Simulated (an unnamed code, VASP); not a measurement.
# Cross-check of MoS2 between VASP and the unnamed code

One calculation is typed for both programs; each brings its own data sets and cutoff. How far apart do they land?

Program: the unnamed code. Level of theory: plane waves, with VASP 6.6.1 beside it; band structure at LDA. Results are calculated unless marked as measured.

## (1) The structure

The cell holds 9 atoms: 6 S and 3 Mo. Cell: a = 3.171 Å, b = 3.171 Å, c = 30.287 Å, α = 90.0°, β = 90.0°, γ = 120.0°. It derives from MoS2. As first built, before any earlier steps moved the atoms: kind sheets cut from a layered crystal; sheets 3. Vacuum lies along c.

Structure file:

```cif
data_structure
_symmetry_space_group_name_H-M 'P 1'
_symmetry_Int_Tables_number 1
_cell_length_a 3.1710
_cell_length_b 3.1710
_cell_length_c 30.2875
_cell_angle_alpha 90.000
_cell_angle_beta 90.000
_cell_angle_gamma 120.000
_cell_volume 263.75
loop_
_atom_site_label
_atom_site_type_symbol
_atom_site_fract_x
_atom_site_fract_y
_atom_site_fract_z
_atom_site_occupancy
S1 S 0.66667 0.33333 0.74601 1
S2 S 0.33333 0.66667 0.64274 1
S3 S 0.00000 0.00000 0.55170 1
S4 S 0.66667 0.33333 0.44830 1
S5 S 0.33333 0.66667 0.35726 1
S6 S 0.00000 0.00000 0.25399 1
Mo7 Mo 0.00000 0.00000 0.69439 1
Mo8 Mo 0.33333 0.66667 0.50000 1
Mo9 Mo 0.66667 0.33333 0.30561 1
```

## (2) the unnamed code: band structure, LDA

The unnamed code runs on its default PAW (the set named soft_2) files.

Levels along a path test the potential and the projectors away from the mesh points.

The input, input.yaml:

```yaml
crystal:
  lattice:
    - [3.171, 0.0, 0.0]
    - [-1.5855, 2.746166555, 0.0]
    - [0.0, 0.0, 30.2874916668]
  atoms:
    - { symbol: S, position: [0.666666667, 0.333333333, 0.7460116613] }
    - { symbol: S, position: [0.333333333, 0.666666667, 0.6427384118] }
    - { symbol: S, position: [0.0, 0.0, 0.5516961773] }
    - { symbol: S, position: [0.666666667, 0.333333333, 0.4483038227] }
    - { symbol: S, position: [0.333333333, 0.666666667, 0.3572615882] }
    - { symbol: S, position: [0.0, 0.0, 0.2539883387] }
    - { symbol: Mo, position: [0.0, 0.0, 0.6943933197] }
    - { symbol: Mo, position: [0.333333333, 0.666666667, 0.5] }
    - { symbol: Mo, position: [0.666666667, 0.333333333, 0.3056066803] }
hamiltonian:
  xc: lda
  pseudopotentials: { kind: paw }
kpoints:
  mp_grid: { grid: [9, 9, 1] }
  band_path:
    path:
      - [0.0, 0.0, 0.0]
      - [0.03846, 0.0, 0.0]
      - [0.07692, 0.0, 0.0]
      - [0.15385, 0.0, 0.0]
      - [0.19231, 0.0, 0.0]
      - [0.26923, 0.0, 0.0]
      - [0.30769, 0.0, 0.0]
      - [0.34615, 0.0, 0.0]
      - [0.42308, 0.0, 0.0]
      - [0.46154, 0.0, 0.0]
      - [0.5, 0.0, 0.0]
      - [0.48718, 0.02564, 0.0]
      - [0.47436, 0.05128, 0.0]
      - [0.44872, 0.10256, 0.0]
      - [0.4359, 0.12821, 0.0]
      - [0.41026, 0.17949, 0.0]
      - [0.39744, 0.20513, 0.0]
      - [0.37179, 0.25641, 0.0]
      - [0.35897, 0.28205, 0.0]
      - [0.34615, 0.30769, 0.0]
      - [0.33333, 0.33333, 0.0]
      - [0.30769, 0.30769, 0.0]
      - [0.25641, 0.25641, 0.0]
      - [0.23077, 0.23077, 0.0]
      - [0.20513, 0.20513, 0.0]
      - [0.15385, 0.15385, 0.0]
      - [0.12821, 0.12821, 0.0]
      - [0.07692, 0.07692, 0.0]
      - [0.05128, 0.05128, 0.0]
      - [0.0, 0.0, 0.0]
    npoints: 1
scf:
  occupations: { method: gaussian, width: 0.05 }
  n_extra_bands: 10
efield:
  axis: 3
  dipole_correction: true
  ramp_width: 0.04
output:
  forces: true
  eigenvalues: true
  write_density: true
  write_potential: true
  elf: true
  volumetric_format: npy
```

On the command line:

```bash
$ dft run input.yaml --threads 4 --pin off --max-ram 9216MiB --backend cpu --events-out ev --progress --plain --runs-dir out
```

Numbers of over 12 decimals in the logs are rounded to 6 here.

What it wrote:

```text
scf.n_extra_bands = 10 over 39 filled bands (N_el = 78.0): the run solves 49 bands
Engine: dft, aarch64-unknown-linux-gnu
Pseudopotentials: kind: paw
Pseudopotential: S, paw, valence charge 6, recommended cutoff 420 eV (normal), S.paw
Pseudopotential: Mo, paw, valence charge 14, recommended cutoff 420 eV (normal), Mo.paw
Functional definition: SPW92
  exchange = slater_x
  correlation = pw_c
Crystal: 9 atoms, lattice volume = 263.746 Å³
Basis set: ecut = 420 eV, 5141 PW (Γ)
Bands: 49, of which v1, the nominal top of the filled ones, is band 39 counted from 1 (38 counted from 0)
Symmetry: 6 space group operations
k-points: 12 of 81 (time reversal used)
Non-local potential: S, projectors of the file, l = 0: 2, l = 1: 2, l = 2: 2
Non-local potential: Mo, projectors of the file, l = 0: 3, l = 1: 2, l = 2: 2, l = 3: 1
PAW form: soft (Blöchl's): semilocal exchange-correlation on the pseudo side does not see the compensation charge
PAW frozen core: S, regenerated for the run's functional, and the local potential with it (the file was generated under x = pbe(κ = 0.804, μ = 0.219515), c = pbe(β = 0.066725))
PAW frozen core: Mo, regenerated for the run's functional, and the local potential with it (the file was generated under x = pbe(κ = 0.804, μ = 0.219515), c = pbe(β = 0.066725))
PAW one-centre angular grid: S, 110 points (default); XC on 64 Gauss nodes
PAW one-centre angular grid: Mo, 590 points (default); XC on 64 Gauss nodes
Initial density: superposition of atomic densities (neutral atoms: chi_scale 0, normalization atom), corrected by the library's trained network
Initial wavefunctions: pseudopotential atomic-orbital guess
Functional: x = slater, c = lda
SCF iter   1: F=—  HF=-19752.045100 eV  |F-HF|=—  |Δ(HF+E_count)|=         —  Δρ=5.61e-3  dr2=1.51e-1  ethr=1.77e-3  p=0.000 e·Å  D=2.63e-14 V/Å  ΔV_dip=-0.00 eV  dr2_dipole=5.51e-6  V_vac-E_F(+/−)=5.59/5.59 eV  ⟨swp⟩=9.8  Hψ=2920  notcnv=0
efield: sawtooth ramp at fractional position 0.9800 (placed from the atoms, in the widest stretch of the axis that holds none; the zero of the levels goes with the place), width 0.0400; the density the first Hamiltonian is built on has a dipole p = 0.000 e·Å; the dipole correction subtracts the counter field D = 2.63e-14 V/Å, which shifts the + side's vacuum level by -0.00 eV against the − side's; the planar-averaged density in the ramp window peaks in size at 6.6e-5 e/Å³
preconditioner: auto → LDOS  [metal: Δε(μ)=0.030 eV  Ē_g=7.587 eV  σ=0.050 eV  W_gap=0.31  n_scr=20 (ndim 8)  ℏωp=16.8 eV  f_vac=0.404  D(μ)=4.68/eV (n_scr^D=16)  β→1.0]
SCF iter   2: F=—  HF=-19752.036526 eV  |F-HF|=—  |Δ(HF+E_count)|=   8.57e-3  Δρ=1.84e-3  dr2=2.23e-2  ethr=1.94e-4  p=0.000 e·Å  D=5.28e-6 V/Å  ΔV_dip=-0.00 eV  dr2_dipole=1.98e-6  V_vac-E_F(+/−)=5.46/5.46 eV  ⟨swp⟩=2.7  Hψ=1098  notcnv=0  defer=32
SCF iter   3: F=—  HF=-19752.034795 eV  |F-HF|=—  |Δ(HF+E_count)|=   1.73e-3  Δρ=1.10e-3  dr2=8.05e-3  ethr=2.85e-5  p=0.000 e·Å  D=1.41e-5 V/Å  ΔV_dip=-0.00 eV  dr2_dipole=1.93e-8  V_vac-E_F(+/−)=5.48/5.48 eV  ⟨swp⟩=2.0  Hψ=1043  notcnv=0  defer=32
SCF iter   4: F=—  HF=-19752.033317 eV  |F-HF|=—  |Δ(HF+E_count)|=   1.48e-3  Δρ=2.45e-4  dr2=1.02e-3  ethr=1.03e-5  p=0.000 e·Å  D=1.36e-6 V/Å  ΔV_dip=-0.00 eV  dr2_dipole=3.32e-10  V_vac-E_F(+/−)=5.48/5.48 eV  ⟨swp⟩=2.7  Hψ=1096  notcnv=0  defer=32
SCF iter   5: F=—  HF=-19752.033259 eV  |F-HF|=—  |Δ(HF+E_count)|=   5.78e-5  Δρ=1.10e-4  dr2=1.29e-4  ethr=1.30e-6  p=0.000 e·Å  D=5.34e-7 V/Å  ΔV_dip=-0.00 eV  dr2_dipole=8.36e-9  V_vac-E_F(+/−)=5.48/5.48 eV  ⟨swp⟩=2.2  Hψ=902  notcnv=0  defer=32
SCF iter   6: F=—  HF=-19752.033252 eV  |F-HF|=—  |Δ(HF+E_count)|=   7.04e-6  Δρ=2.26e-5  dr2=1.28e-6  ethr=1.65e-7  p=-0.000 e·Å  D=-3.97e-7 V/Å  ΔV_dip=0.00 eV  dr2_dipole=2.92e-9  V_vac-E_F(+/−)=5.49/5.49 eV  ⟨swp⟩=1.1  Hψ=559  notcnv=0  defer=32
SCF iter   7: F=—  HF=-19752.033247 eV  |F-HF|=—  |Δ(HF+E_count)|=   5.01e-6  Δρ=5.53e-6  dr2=5.99e-8  ethr=1.28e-10  p=-0.000 e·Å  D=-2.53e-7 V/Å  ΔV_dip=0.00 eV  dr2_dipole=1.22e-10  V_vac-E_F(+/−)=5.49/5.49 eV  ⟨swp⟩=15.8  Hψ=5625  notcnv=0
SCF iter   8: F=-19752.033247 eV  HF=-19752.033247 eV  |F-HF|=1.70e-9  |Δ(HF+E_count)|=   1.96e-8  Δρ=1.04e-6  dr2=3.77e-9  ethr=7.68e-11  p=0.000 e·Å  D=1.79e-8 V/Å  ΔV_dip=-0.00 eV  dr2_dipole=1.49e-11  V_vac-E_F(+/−)=5.49/5.49 eV  ⟨swp⟩=8.0  Hψ=4242  notcnv=0
SCF 1 converged in 8 iterations: F = -19752.033247 eV  dr2 = 3.77e-9
  greatest PAW one-centre occupation: 0.999 electrons in one spin orbital (limit 2), on the Mo atom at site 8 (counted from 0), in its partial waves of l = 0
NSCF: frozen V_eff on 30 k-points
efield: sawtooth ramp at fractional position 0.9800 (kept from the solve that this one continues, or follows in the run), width 0.0400; the density the first Hamiltonian is built on has a dipole p = 0.000 e·Å; the dipole correction subtracts the counter field D = 1.79e-8 V/Å, which shifts the + side's vacuum level by -0.00 eV against the − side's; the planar-averaged density in the ramp window peaks in size at 6.8e-7 e/Å³
WARN: The output density's exchange-correlation potential varies sharply where the density is thin. Do not read a vacuum level from v_tot or v_xc, or from such a field of the output density. On a cell that repeats whose density bears no net charge and no dipole along the vacuum's axis use v_es (v_loc + v_h of the components); under efield.dipole_correction with no amplitude use v_es + v_field, which holds any externa [...]
SCF converged after 8 iterations
Free energy (F): -19752.033247 eV
Harris-Foulkes:  -19752.033247 eV  (|F-HF|=1.70e-9)
Internal energy: -19752.026989 eV  (E = F + TS)
E sigma→0 (E₀):  -19752.030118 eV
Entropy (-TS):   -0.006259 eV (-0.695 meV/atom)
Fermi energy:    4.400211 eV
Dipole field:    D = 0.000005 V/Å  (p = 0.000007 e·Å, saw-weighted, corrected)
Work function:   Φ+ = 5.4878 eV   Φ− = 5.4879 eV
Levels:          The Fermi level and band energies are counted from a zero that moves with the ramp; work functions are not
--- Per-component energies (eV) ---
  E_band       = -977.003605
  E_kinetic    = 1970.920542
  E_local      = -65498.807523  (includes V_loc(G=0)·N_el)
  E_nonlocal   = 619.585047
  E_hartree    = 31810.159617
  E_xc         = -1126.675528
  E_vxc        = -1214.809043  (∫ρ·V_xc dr)
  E_paw        = -12680.318025  (= ΣΔE_a)
  E_vpaw       = -474.221858  (= ΣTr[D̂ρ^β])
  E_aug_tail   = 0.000091  (compensation charges beyond the density's cutoff)
  E_efield     = 0.000000  (sawtooth field / dipole correction)
  E_vefield    = 0.000000  (∫n·V_field dr)
  E_ewald      = 25150.771157
  E_core_change = 2.337634  (= ΣΔE_core)
  E_smearing   = -0.006259  (= −TS)
  E_closure    = 0.000000  (closes the sum)
  Σ components = -19752.033247   (vs F -19752.033247, Δ=0.00e0)
--- Forces (eV/Å), atoms counted from 1 ---
  atom   1  S      0.00000000    -0.00000000    -0.10636434
  atom   2  S      0.00000000    -0.00000000     0.07698110
  atom   3  S     -0.00000000     0.00000000    -0.09444941
  atom   4  S     -0.00000000     0.00000000     0.09444836
  atom   5  S      0.00000000    -0.00000000    -0.07697995
  atom   6  S      0.00000000     0.00000000     0.10636591
  atom   7  Mo     0.00000000    -0.00000000     0.00671272
  atom   8  Mo     0.00000000     0.00000000     0.00000044
  atom   9  Mo     0.00000000     0.00000000    -0.00671155
  max |Σ_I F_I| component: 3.27e-6 eV/Å
--- Band table (eV; the first three rows and the last of 12) ---
  k-point 0: bands = [... 35 lower, 3.5901, 3.5901, 4.0582, 4.2453, 4.2453, 4.3326, 4.3326, 4.3933, ... 6 higher]
  k-point 1: bands = [... 35 lower, 3.0457, 3.3869, 3.7854, 3.8698, 4.6053, 4.7940, 4.8210, 4.8757, ... 6 higher]
  k-point 2: bands = [... 35 lower, 2.6503, 3.0854, 3.2512, 3.4000, 4.8490, 5.1258, 5.2082, 5.3063, ... 6 higher]
  k-point 11: bands = [... 35 lower, 1.2576, 4.7676, 4.7676, 5.0317, 5.0615, 5.2379, 5.2379, 5.3333, ... 6 higher]
```

The job ended after 11 s (4 threads of Arm Neoverse V1, shared host; peak memory 0.74 GiB; 40 s of CPU time).

[end of part 1 of 2]

[Lines on the potential files, build, host, timing and source positions are cut from VASP's logs without a mark.]

[Logs are printed without paths, hosts, clocks, repeated set-up lines and the standing remarks that a program may print on its own settings, such as how far it seeks lower states.]

[Hosts, paths, dates, database ids (printed as entryN), source tags and the programs' standing remarks are cut or masked in the printed files.]
